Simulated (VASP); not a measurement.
# YSi2 (P6/mmm) in VASP: single point with PBE

Aim: the single point of YSi2 with PBE.

All numbers are computed with VASP 6.6.1; they aren't measurements. Logs are shortened: lines on timing, memory, paths and dates and some standing lists are left out, and cuts for length are marked.

### Step 1. The crystal as given

It takes space group P6/mmm (No. 191, hexagonal). The conventional cell has a = 3.868 Å, b = 3.868 Å, c = 4.159 Å, α = 90.00°, β = 90.00°, γ = 120.00°. Si (site symmetry -6m2) has 3 Si at 2.23 Å as nearest neighbours. Y (site symmetry 6/mmm) has 12 Si at 3.05 Å as nearest neighbours.

### Step 2. Single point, PBE

INCAR reads:

```
SYSTEM = YSi2
PREC = Accurate
ENCUT = 520
EDIFF = 1E-6
ISMEAR = -1
SIGMA = 0.1
LREAL = .False.
LASPH = .True.
NELM = 100
ALGO = Fast
ISIF = 2
LWAVE = .False.
LCHARG = .True.
GGA = PE
LELF = .True.
LVHAR = .True.
NBANDS = 16
```

KPOINTS reads:

```
regular mesh
0
Gamma
  10 10 8
  0 0 0
```

POSCAR reads:

```
YSi2
1.0
    3.8680650000      0.0000000000      0.0000000000
   -1.9340320000      3.3498450000      0.0000000000
    0.0000000000      0.0000000000      4.1594260000
Si Y
2 1
Direct
    0.3333000000      0.6667000000      0.5000000000
    0.6666000000      0.3333000000      0.5000000000
    0.0000000000      0.0000000000      0.0000000000
```

Potentials or basis: VASP PAW PBE potentials, release 64 (Si, Y_sv).

The run is started by

```sh
cat potpaw_PBE.64/Si/POTCAR potpaw_PBE.64/Y_sv/POTCAR > POTCAR
mpirun -np 1 vasp_std > vasp.out
```

OUTCAR:

```text
SYSTEM = YSi2
   PREC = Accurate
   ENCUT = 520
   EDIFF = 1E-6
   ISMEAR = -1
   LREAL = .False.
   LASPH = .True.
   NELM = 100
   ISIF = 2
   GGA = PE

 ion  position               nearest neighbor table
   1  0.333  0.667  0.500-   2 2.23   2 2.23   2 2.23   3 3.05   3 3.05   3 3.05   3 3.05   3 3.05
                             3 3.05
   2  0.667  0.333  0.500-   1 2.23   1 2.23   1 2.23   3 3.05   3 3.05   3 3.05   3 3.05   3 3.05
                             3 3.05
   3  0.000  0.000  0.000-   1 3.05   1 3.05   2 3.05   2 3.05   2 3.05   2 3.05   1 3.05   1 3.05
                             1 3.05   1 3.05   2 3.05   2 3.05

  LATTYP: Found a hexagonal cell.
 ALAT       =     3.8680650000
 C/A-ratio  =     1.0753247425

  Lattice vectors:

 A1 = (   3.8680650000,   0.0000000000,   0.0000000000)
 A2 = (  -1.9340320000,   3.3498450000,   0.0000000000)
 A3 = (   0.0000000000,   0.0000000000,   4.1594260000)

Analysis of symmetry for initial positions (statically):
=====================================================================
 Subroutine PRICEL returns:
 Original cell was already a primitive cell.

 Routine SETGRP: Setting up the symmetry group for a
 hexagonal supercell.

 Subroutine GETGRP returns: Found  4 space group operations
 (whereof  4 operations were pure point group operations)
 out of a pool of 24 trial point group operations.

The static configuration has the point symmetry C_2v.

Analysis of symmetry for dynamics (positions and initial velocities):
=====================================================================
 Subroutine PRICEL returns:
 Original cell was already a primitive cell.

 Routine SETGRP: Setting up the symmetry group for a
 hexagonal supercell.

 Subroutine GETGRP returns: Found  4 space group operations
 (whereof  4 operations were pure point group operations)
 out of a pool of 24 trial point group operations.

The dynamic configuration has the point symmetry C_2v.

 Subroutine INISYM returns: Found  4 space group operations
 (whereof  4 operations are pure point group operations),
 and found     1 'primitive' translations

----------------------------------------------------------------------------------------

                                     Primitive cell

  volume of cell :      53.8954

  direct lattice vectors                    reciprocal lattice vectors
     3.868065000  0.000000000  0.000000000     0.258527196  0.149260599  0.000000000
    -1.934032000  3.349845000  0.000000000     0.000000000  0.298521275  0.000000000
     0.000000000  0.000000000  4.159426000     0.000000000  0.000000000  0.240417788

  length of vectors
     3.868065000  3.868066869  4.159426000     0.298521419  0.298521275  0.240417788

  position of ions in fractional coordinates (direct lattice)
     0.333300000  0.666700000  0.500000000
     0.666600000  0.333300000  0.500000000
     0.000000000  0.000000000  0.000000000

  ion indices of the primitive-cell ions
   primitive index   ion index
                 1           1
                 2           2
                 3           3

----------------------------------------------------------------------------------------

 KPOINTS: regular mesh

Automatic generation of k-mesh.
 Grid dimensions read from file:
 generate k-points for:   10   10    8

 Generating k-lattice:

  Cartesian coordinates                     Fractional coordinates (reciprocal lattice)
     0.025852720  0.014926060  0.000000000     0.100000000  0.000000000  0.000000000
     0.000000000  0.029852127  0.000000000     0.000000000  0.100000000  0.000000000
     0.000000000  0.000000000  0.030052224     0.000000000  0.000000000  0.125000000

  Length of vectors
     0.029852142  0.029852127  0.030052224

  Shift w.r.t. Gamma in fractional coordinates (k-lattice)
     0.000000000  0.000000000  0.000000000

 Subroutine IBZKPT returns following result:
 ===========================================

 Found    155 irreducible k-points:

 Following reciprocal coordinates:
            Coordinates               Weight
  0.000000  0.000000  0.000000      1.000000
  0.100000 -0.000000  0.000000      4.000000
  0.000000  0.100000  0.000000      2.000000
  0.200000 -0.000000  0.000000      4.000000
  0.000000  0.200000  0.000000      2.000000
  0.300000 -0.000000  0.000000      4.000000
[... 16 lines left out ...]
  0.200000  0.200000  0.000000      4.000000
 -0.400000  0.200000  0.000000      2.000000
 [... further k-points ...]
   k-points           NKPTS =    155   k-points in BZ     NKDIM =    155   number of bands    NBANDS=     16
   number of dos      NEDOS =    301   number of ions     NIONS =      3
   total plane-waves  NPLWV =  28800
   dimension x,y,z NGX =    30 NGY =   30 NGZ =   32
   dimension x,y,z NGXF=    60 NGYF=   60 NGZF=   64
   ions per type =               2   1
   NGX,Y,Z   is equivalent  to a cutoff of  12.89, 12.89, 12.79 a.u.
   NGXF,Y,Z  is equivalent  to a cutoff of  25.79, 25.79, 25.58 a.u.
 SYSTEM =  YSi2
   PREC   = accura    normal or accurate (medium, high low for compatibility)
   ISTART =      0    job   : 0-new  1-cont  2-samecut
   ICHARG =      2    charge: 1-file 2-atom 10-const
   ISPIN  =      1    spin polarized calculation?
   LNONCOLLINEAR =      F non collinear calculations
   LSORBIT =      F    spin-orbit coupling
   LASPH  =      T    aspherical Exc in radial PAW
   ENCUT  =  520.0 eV  38.22 Ry    6.18 a.u.   7.19  7.19  7.73*2*pi/ulx,y,z
   NELM   =    100;   NELMIN=  2; NELMDL= -5     # of ELM steps
   EDIFF  = 0.1E-05   stopping-criterion for ELM
   LREAL  =      F    real-space projection
   EDIFFG = 0.1E-04   stopping-criterion for IOM
   NSW    =      0    number of steps for IOM
   IBRION =     -1    ionic relax: 0-MD 1-quasi-New 2-CG
   NFREE  =      0    steps in history (QN), initial steepest desc. (CG)
   ISIF   =      2    stress and relaxation
   ISYM   =      2    0-nonsym 1-usesym 2-fastsym
   POTIM  = 0.5000    time-step for ionic-motion
   TEBEG  =    0.0;   TEEND  =   0.0 temperature during run
   PSTRESS=    0.0 pullay stress
   NELECT =      19.0000    total number of electrons
   NUPDOWN=      -1.0000    fix difference up-down
   EMIN   =  10.00;   EMAX   =-10.00  energy-range for DOS
   EFERMI =   0.00;   METHOD = LEGACY
   ISMEAR =    -1;   SIGMA  =   0.10  broadening in eV -4-tet -1-fermi 0-gaus
   EFERMI_NEDOS =   21; number of points for ismear=-14 and -15
   IALGO  =     68    algorithm
   IMIX   =      4    mixing-type and parameters
     AMIX     =   0.40;   BMIX     =  1.00
     AMIX_MAG =   1.60;   BMIX_MAG =  1.00
  volume/ion in A,a.u.               =      17.97       121.23
  Fermi-wavevector in a.u.,A,eV,Ry     =   1.156491  2.185450 18.197388  1.337470
  Thomas-Fermi vector in A             =   2.293110
   LORBIT       =      0    0 simple, 1 ext, 2 COOP (PROOUT), +10 PAW based schemes
   GGA     = PE    functional components
   LHFCALC =     F    Hartree Fock is set to
   AEXX    =    0.0000 exact exchange contribution
   IVDW    =     0    specifies the selected vdW correction
   LEPSILON=     F    determine dielectric tensor
   LRPA    =     F    only Hartree local field effects (RPA)
 non-spin polarized calculation
 RMM-DIIS sequential band-by-band and
  energy-cutoff  :      520.00
  volume of cell :       53.90
 maximum number of plane-waves:      1473
 NGX is ok and might be reduce to    30
   NGX = 15   NGY = 15   NGZ = 15

 number of electron      18.9999999 magnetization

 Free energy of the ion-electron system (eV)
  ---------------------------------------------------
  ext. energy  EPLUGINS =         0.00000000
  ---------------------------------------------------
  free energy    TOTEN  =       -18.65763255 eV

  energy without entropy =      -18.60127102  energy(sigma->0) =      -18.62945179

 E-fermi :   7.7411     XC(G=0): -10.7933

 val. band max:        7.7229415547   @ k =  -0.1000   0.4000   0.3750
 cond. band min:       7.7423992785   @ k =   0.5000   0.3000   0.1250
 fundamental gap:      0.0194577238
 Fermi energy:         7.7410796184

 k-point     1 :       0.0000    0.0000    0.0000
  band No.  band energies     occupation
      1     -34.9064      2.00000
      2     -14.9907      2.00000
      3     -14.8527      2.00000
      4     -14.8527      2.00000
      5      -5.0956      2.00000
      6       4.3837      2.00000
[... 8 lines left out ...]
     15      11.0388      0.00000
     16      11.0394      0.00000

 k-point     2 :       0.1000   -0.0000    0.0000
  band No.  band energies     occupation
      1     -34.9046      2.00000
      2     -14.9863      2.00000
      3     -14.8795      2.00000
      4     -14.8585      2.00000
      5      -4.9571      2.00000
      6       3.6067      2.00000
[... 8 lines left out ...]
     15      10.9951      0.00000
     16      11.3360      0.00000

 k-point     3 :       0.0000    0.1000    0.0000
  band No.  band energies     occupation
      1     -34.9046      2.00000
      2     -14.9863      2.00000
      3     -14.8795      2.00000
      4     -14.8585      2.00000
      5      -4.9571      2.00000
      6       3.6059      2.00000
[... 8 lines left out ...]
     15      10.9948      0.00000
     16      11.3362      0.00000

 k-point     4 :       0.2000   -0.0000    0.0000
  band No.  band energies     occupation
      1     -34.9000      2.00000
      2     -14.9746      2.00000
      3     -14.9487      2.00000
      4     -14.8736      2.00000
      5      -4.5519      2.00000
      6       2.2009      2.00000
[... 8 lines left out ...]
     15      10.8452      0.00000
     16      12.3812      0.00000
[... 324 lines left out ...]
 k-point    22 :       0.5000    0.4000    0.0000
  band No.  band energies     occupation
      1     -34.8878      2.00000
      2     -15.1082      2.00000
      3     -14.9439      2.00000
      4     -14.9277      2.00000
      5      -2.5635      2.00000
      6      -1.0590      2.00000
[... 8 lines left out ...]
     15      12.2116      0.00000
     16      14.7827      0.00000

 k-point    23 :       0.2000    0.2000    0.0000
  band No.  band energies     occupation
      1     -34.8916      2.00000
      2     -15.0451      2.00000
      3     -14.9534      2.00000
      4     -14.9263      2.00000
      5      -3.5379      2.00000
      6       0.4906      2.00000
[... 8 lines left out ...]
     15      11.8886      0.00000
     16      12.5619      0.00000

 k-point    24 :      -0.4000    0.2000    0.0000
  band No.  band energies     occupation
      1     -34.8916      2.00000
      2     -15.0451      2.00000
      3     -14.9534      2.00000
      4     -14.9263      2.00000
      5      -3.5379      2.00000
      6       0.4913      2.00000
[... 8 lines left out ...]
     15      11.8892      0.00000
     16      12.5618      0.00000

 [... further k-points ...]

------------------------ aborting loop because EDIFF is reached ----------------------------------------

  FORCE on cell =-STRESS in cart. coord.  units (eV):
  Direction    XX          YY          ZZ          XY          YZ          ZX
  --------------------------------------------------------------------------------------
  -------------------------------------------------------------------------------------
  Total        4.6046532      4.6118656     -0.2969169      0.0000007      0.0000000      0.0000000
  in kB      136.8849292    137.0993357     -8.8266038      0.0000205      0.0000000      0.0000000
  external PRESSURE =      88.3858870 kB  Pullay stress =       0.0000000 kB

 VOLUME and BASIS-vectors are now :
 -----------------------------------------------------------------------------
  energy-cutoff  :      520.00
  volume of cell :       53.90
      direct lattice vectors                 reciprocal lattice vectors
     3.868065000  0.000000000  0.000000000     0.258527196  0.149260599  0.000000000
    -1.934032000  3.349845000  0.000000000     0.000000000  0.298521275  0.000000000
     0.000000000  0.000000000  4.159426000     0.000000000  0.000000000  0.240417788

 POSITION                                       TOTAL-FORCE (eV/Angst)
 -----------------------------------------------------------------------------------
     -0.00019      2.23334      2.07971         0.000403     -0.003387      0.000000
      1.93384      1.11650      2.07971         0.000403      0.003387      0.000000
      0.00000      0.00000      0.00000        -0.000806     -0.000000      0.000000
 -----------------------------------------------------------------------------------
    total drift:                               -0.000001     -0.000000      0.000000

  FREE ENERGIE OF THE ION-ELECTRON SYSTEM (eV)
  ---------------------------------------------------
  free  energy   TOTEN  =       -18.6576325548 eV

  energy  without entropy=      -18.6012710189  energy(sigma->0) =      -18.62945179
```

Wall time 3.8 min (1 thread of Intel Xeon Platinum 8488C (Sapphire Rapids), shared host); peak memory 0.29 GiB.

What came out:

- Free energy: -18.6576 eV
- Pressure: 8.8 GPa
- Largest force: 0.003 eV/Å
- Band gap on the k mesh: none (metal or under the smearing width)

Forces on the atoms (eV/Å):
```
Si   0.000 -0.003  0.000
Si   0.000  0.003  0.000
Y   -0.001  0.000  0.000
```

Stress tensor (GPa, compression positive):
```
13.69  0.00  0.00
 0.00 13.71  0.00
 0.00  0.00 -0.88
```
